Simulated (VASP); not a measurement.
# Si (a cell with a defect) in VASP: notebook, part 2 of 2

VASP 6.6.1.

## 3. Single point, PBE, collinear spin

INCAR

```
SYSTEM = Si
PREC = Accurate ; ENCUT = 400
EDIFF = 1E-6 ; ISMEAR = 0
SIGMA = 0.01 ; LREAL = .False.
LASPH = .True. ; NELM = 200
ALGO = Normal ; ISIF = 2
LWAVE = .False. ; LCHARG = .False.
ISPIN = 2 ; MAGMOM = 0.02 0.02 0.01 0.01 0.02 0.02 0.02 0.02 0.09 0.09 0.02 0.02 0.01 0.02 0.09 0.02 0.09 0.02 0.01 0.02 0.02 0.09 0.09 0.02 0.02 0.02 0.02 0.01 0.01 0.02
LORBIT = 11 ; NUPDOWN = 2.0
GGA = PE ; NELECT = 122.0
NBANDS = 85 ; GGA_COMPAT = .False.
```

KPOINTS

```
Automatic mesh
0
Gamma
  1 1 1
  0.25 0.25 0.25
```

POSCAR

```
Si
1.0
   -5.4697269700      5.4697269700      5.4697269700
    5.4697269700     -5.4697269700      5.4697269700
    5.4697269700      5.4697269700     -5.4697269700
Si
30
Direct
    0.0010297397      0.0052447340      0.2501933685
    0.0010297397      0.2501933685      0.0052447340
    0.0035502741      0.5000000000      0.7490041519
    0.0035502741      0.7490041519      0.5000000000
    0.2493128341     -0.0001884486     -0.0001884486
    0.2508363712      0.2550513655      0.7498066315
    0.2508363712      0.7498066315      0.2550513655
    0.4957850057     -0.0052447340      0.7449486345
    0.5021678806      0.2655326081      0.5000000000
    0.5021678806      0.5000000000      0.2655326081
    0.4957850057      0.7449486345     -0.0052447340
    0.7495012827      0.0001884486      0.5000000000
    0.7545461223      0.2509958481      0.2509958481
    0.7495012827      0.5000000000      0.0001884486
    0.7366352725      0.7344673919      0.7344673919
    0.0004987173     -0.0001884486      0.5000000000
    0.0133647275      0.2655326081      0.2655326081
    0.0004987173      0.5000000000     -0.0001884486
   -0.0045461223      0.7490041519      0.7490041519
    0.2542149943      0.0052447340      0.2550513655
    0.2542149943      0.2550513655      0.0052447340
    0.2478321194      0.5000000000      0.7344673919
    0.2478321194      0.7344673919      0.5000000000
    0.5006871659      0.0001884486      0.0001884486
    0.4991636288      0.2501933685      0.7449486345
    0.4991636288      0.7449486345      0.2501933685
    0.7489702603     -0.0052447340      0.7498066315
    0.7464497259      0.2509958481      0.5000000000
    0.7464497259      0.5000000000      0.2509958481
    0.7489702603      0.7498066315     -0.0052447340
```

Potentials or basis: VASP PAW PBE potentials, release 64 (Si).

Command:

```console
$ cat potpaw_PBE.64/Si/POTCAR > POTCAR
$ mpirun -np 1 vasp_std > vasp.out
```

OUTCAR:

```text
SYSTEM = Si
   PREC = Accurate
   ENCUT = 400
   EDIFF = 1E-6
   ISMEAR = 0
   LREAL = .False.
   LASPH = .True.
   NELM = 200
   ISIF = 2
   ISPIN = 2
   LORBIT = 11
   NUPDOWN = 2.0
   GGA = PE
   NELECT = 122.0

 ion  position               nearest neighbor table
   1  0.001  0.005  0.250-  17 2.38  20 2.38  16 2.39  30 2.41
   2  0.001  0.250  0.005-  17 2.38  21 2.38  18 2.39  27 2.41
   3  0.004  0.500  0.749-  22 2.36  28 2.39  19 2.39  18 2.39
   4  0.004  0.749  0.500-  23 2.36  29 2.39  19 2.39  16 2.39
   5  0.249  1.000  1.000-  24 2.38  19 2.39  21 2.39  20 2.39
   6  0.251  0.255  0.750-  22 2.38  25 2.38  16 2.39  21 2.41
   7  0.251  0.750  0.255-  23 2.38  26 2.38  18 2.39  20 2.41
   8  0.496  0.995  0.745-  23 2.38  27 2.38  24 2.39  25 2.41
   9  0.502  0.266  0.500-  28 2.36  25 2.38  20 2.38
  10  0.502  0.500  0.266-  29 2.36  26 2.38  21 2.38
  11  0.496  0.745  0.995-  22 2.38  30 2.38  24 2.39  26 2.41
  12  0.750  0.000  0.500-  16 2.38  28 2.39  27 2.39  26 2.39
  13  0.755  0.251  0.251-  17 2.36  28 2.39  29 2.39  24 2.39
  14  0.750  0.500  0.000-  18 2.38  29 2.39  25 2.39  30 2.39
  15  0.737  0.734  0.734-  19 2.36  27 2.38  30 2.38
  16  0.000  1.000  0.500-  12 2.38   4 2.39   6 2.39   1 2.39
  17  0.013  0.266  0.266-  13 2.36   2 2.38   1 2.38
  18  0.000  0.500  1.000-  14 2.38   3 2.39   7 2.39   2 2.39
  19  0.995  0.749  0.749-  15 2.36   4 2.39   3 2.39   5 2.39
  20  0.254  0.005  0.255-   9 2.38   1 2.38   5 2.39   7 2.41
  21  0.254  0.255  0.005-  10 2.38   2 2.38   5 2.39   6 2.41
  22  0.248  0.500  0.734-   3 2.36   6 2.38  11 2.38
  23  0.248  0.734  0.500-   4 2.36   7 2.38   8 2.38
  24  0.501  0.000  0.000-   5 2.38  13 2.39  11 2.39   8 2.39
  25  0.499  0.250  0.745-   9 2.38   6 2.38  14 2.39   8 2.41
  26  0.499  0.745  0.250-  10 2.38   7 2.38  12 2.39  11 2.41
  27  0.749  0.995  0.750-  15 2.38   8 2.38  12 2.39   2 2.41
  28  0.746  0.251  0.500-   9 2.36   3 2.39  13 2.39  12 2.39
  29  0.746  0.500  0.251-  10 2.36   4 2.39  13 2.39  14 2.39
  30  0.749  0.750  0.995-  15 2.38  11 2.38  14 2.39   1 2.41

  LATTYP: Found a body centered cubic cell.
 ALAT       =    10.9394539400

  Lattice vectors:

 A1 = (  -5.4697269700,   5.4697269700,   5.4697269700)
 A2 = (   5.4697269700,  -5.4697269700,   5.4697269700)
 A3 = (   5.4697269700,   5.4697269700,  -5.4697269700)

Analysis of symmetry for initial positions (statically):
=====================================================================
 Subroutine PRICEL returns:
 Original cell was already a primitive cell.

 Routine SETGRP: Setting up the symmetry group for a
 body centered cubic supercell.

 Subroutine GETGRP returns: Found 12 space group operations
 (whereof  2 operations were pure point group operations)
 out of a pool of 48 trial point group operations.

The static configuration has the point symmetry C_1h.
 The point group associated with its full space group is D_3d.

Analysis of symmetry for dynamics (positions and initial velocities):
=====================================================================
 Subroutine PRICEL returns:
 Original cell was already a primitive cell.

 Routine SETGRP: Setting up the symmetry group for a
 body centered cubic supercell.

 Subroutine GETGRP returns: Found 12 space group operations
 (whereof  2 operations were pure point group operations)
 out of a pool of 48 trial point group operations.

The dynamic configuration has the point symmetry C_1h.
[... 161 lines left out ...]
   EFERMI =   0.00;   METHOD = LEGACY
   ISMEAR =     0;   SIGMA  =   0.01  broadening in eV -4-tet -1-fermi 0-gaus
   EFERMI_NEDOS =   21; number of points for ismear=-14 and -15
   IALGO  =     38    algorithm
   IMIX   =      4    mixing-type and parameters
     AMIX     =   0.40;   BMIX     =  1.00
     AMIX_MAG =   1.60;   BMIX_MAG =  1.00
  volume/ion in A,a.u.               =      21.82       147.24
  Fermi-wavevector in a.u.,A,eV,Ry     =   0.935138  1.767155 11.898070  0.874483
  Thomas-Fermi vector in A             =   2.062015
   LORBIT       =     11    0 simple, 1 ext, 2 COOP (PROOUT), +10 PAW based schemes
   GGA     = PE    functional components
   LHFCALC =     F    Hartree Fock is set to
   AEXX    =    0.0000 exact exchange contribution
   IVDW    =     0    specifies the selected vdW correction
   LEPSILON=     F    determine dielectric tensor
   LRPA    =     F    only Hartree local field effects (RPA)
 spin polarized calculation
 Gauss-broadening in eV      SIGMA  =   0.01
  energy-cutoff  :      400.00
  volume of cell :      654.57
 maximum number of plane-waves:     11872
 NGX is ok and might be reduce to    64
   NGX = 31   NGY = 31   NGZ = 31

 number of electron     121.9999994 magnetization       1.9999374

 Free energy of the ion-electron system (eV)
  ---------------------------------------------------
  ext. energy  EPLUGINS =         0.00000000
  ---------------------------------------------------
  free energy    TOTEN  =      -144.78923554 eV

  energy without entropy =     -144.77795175  energy(sigma->0) =     -144.78359365

 E-fermi :   5.3041     XC(G=0):  -9.1314

 val. band max:        5.6874580769   @ k =   0.2500   0.2500   0.2500
 cond. band min:       5.3041043989   @ k =   0.2500   0.2500   0.2500
 fundamental gap:     -0.3833536780
 Fermi energy:         5.6874580878

 spin component 1

 k-point     1 :       0.2500    0.2500    0.2500
  band No.  band energies     occupation
      1      -5.9806      1.00000
      2      -5.9806      1.00000
      3      -5.9315      1.00000
      4      -5.5544      1.00000
      5      -4.1737      1.00000
      6      -4.1589      1.00000
[... 65 lines left out ...]
     72       6.8009      0.00000
     73       6.8190      0.00000
 Fermi energy:         5.3041043887

 spin component 2

 k-point     1 :       0.2500    0.2500    0.2500
  band No.  band energies     occupation
      1      -5.9341      1.00000
      2      -5.9341      1.00000
      3      -5.8914      1.00000
      4      -5.4945      1.00000
      5      -4.1437      1.00000
      6      -4.1244      1.00000
[... 65 lines left out ...]
     72       6.8605      0.00000
     73       6.8966      0.00000
 [bands above 73 left out]

------------------------ aborting loop because EDIFF is reached ----------------------------------------

  FORCE on cell =-STRESS in cart. coord.  units (eV):
  Direction    XX          YY          ZZ          XY          YZ          ZX
  --------------------------------------------------------------------------------------
  -------------------------------------------------------------------------------------
  Total       10.5506572     10.5506572     10.5506572     -1.1556100      1.1556100     -1.1556100
  in kB       25.8245736     25.8245736     25.8245736     -2.8285571      2.8285571     -2.8285571
  external PRESSURE =      25.8245736 kB  Pullay stress =       0.0000000 kB

 VOLUME and BASIS-vectors are now :
 -----------------------------------------------------------------------------
  energy-cutoff  :      400.00
  volume of cell :      654.57
      direct lattice vectors                 reciprocal lattice vectors
    -5.469726970  5.469726970  5.469726970     0.000000000  0.091412241  0.091412241
     5.469726970 -5.469726970  5.469726970     0.091412241  0.000000000  0.091412241
     5.469726970  5.469726970 -5.469726970     0.091412241  0.091412241  0.000000000

 POSITION                                       TOTAL-FORCE (eV/Angst)
 -----------------------------------------------------------------------------------
      1.39154      1.34543     -1.33417        -0.001793      0.019542      0.002134
      1.39154     -1.33417      1.34543        -0.001793      0.002134      0.019542
      6.81229      1.38140     -1.34257        -0.003879     -0.011623      0.003879
      6.81229     -1.34257      1.38140        -0.003879      0.003879     -0.011623
      9.57372      1.36367      1.36367        -0.001935     -0.007003     -0.007003
      4.12429      4.07818     -1.33417        -0.019542      0.001793      0.002134
[... 22 lines left out ...]
      0.02487      2.72089      5.44486         0.003879      0.011623     -0.003879
      5.44561      5.43646      2.75686         0.001793     -0.002134     -0.019542
 -----------------------------------------------------------------------------------
    total drift:                                0.000000     -0.000000      0.000000

  FREE ENERGIE OF THE ION-ELECTRON SYSTEM (eV)
  ---------------------------------------------------
  free  energy   TOTEN  =      -144.7892355434 eV

  energy  without entropy=     -144.7779517517  energy(sigma->0) =     -144.78359365

 total charge

# of ion       s       p       d       tot
------------------------------------------
    1        0.751   0.924   0.000   1.675
    2        0.751   0.924   0.000   1.675
    3        0.746   0.937   0.000   1.683
    4        0.746   0.937   0.000   1.683
    5        0.750   0.935   0.000   1.685
    6        0.751   0.924   0.000   1.675
[... 22 lines left out ...]
   29        0.746   0.937   0.000   1.683
   30        0.751   0.924   0.000   1.675
--------------------------------------------------
tot         22.735  27.453   0.000  50.188

 magnetization (x)

# of ion       s       p       d       tot
------------------------------------------
    1        0.001   0.013   0.000   0.014
    2        0.001   0.013   0.000   0.014
    3        0.000   0.003   0.000   0.003
    4        0.000   0.003   0.000   0.003
    5        0.003   0.014   0.000   0.017
    6        0.001   0.013   0.000   0.014
[... 22 lines left out ...]
   29        0.000   0.003   0.000   0.003
   30        0.001   0.013   0.000   0.014
--------------------------------------------------
tot          0.171   0.623   0.000   0.794
```

It took 2.9 min on 1 thread of Intel Xeon 8481C, shared host; peak memory 0.76 GiB.

What came out:

| Quantity | Value |
| --- | --- |
| Free energy | -144.7892 eV |
| Largest force | 0.020 eV/Å |
| Net moment | 2.00 μB per cell |
| Site moments | Si +0.01, +0.00, +0.02, +0.08 (each value once) μB |
| Valence electrons inside the program's atomic spheres | Si 1.68, 1.69, 1.65 (each value once) |

Forces on the atoms (eV/Å):
```
Si  -0.002  0.020  0.002
Si  -0.002  0.002  0.020
Si  -0.004 -0.012  0.004
Si  -0.004  0.004 -0.012
Si  -0.002 -0.007 -0.007
Si  -0.020  0.002  0.002
Si  -0.020  0.002  0.002
Si  -0.002  0.020  0.002
Si  -0.001  0.001 -0.006
Si  -0.001 -0.006  0.001
Si  -0.002  0.002  0.020
Si   0.007 -0.007  0.002
Si   0.012  0.004  0.004
Si   0.007  0.002 -0.007
Si   0.006  0.001  0.001
Si  -0.007  0.007 -0.002
Si  -0.006 -0.001 -0.001
Si  -0.007 -0.002  0.007
Si  -0.012 -0.004 -0.004
Si   0.002 -0.020 -0.002
Si   0.002 -0.002 -0.020
Si   0.001  0.006 -0.001
Si   0.001 -0.001  0.006
Si   0.002  0.007  0.007
Si   0.020 -0.002 -0.002
Si   0.020 -0.002 -0.002
Si   0.002 -0.020 -0.002
Si   0.004 -0.004  0.012
Si   0.004  0.012 -0.004
Si   0.002 -0.002 -0.020
```

Caveat: the k points lie up to 0.81 Å⁻¹ apart, too coarse for converged energies, forces and pressures; the cell carries a net charge on a neutralising background, which shifts energy and pressure; the cell is charged against a uniform background, so pressure and absolute levels hang on convention; the moment is held away from its start; the total moment is fixed, so each spin has its own Fermi level and the state may be an excited one.
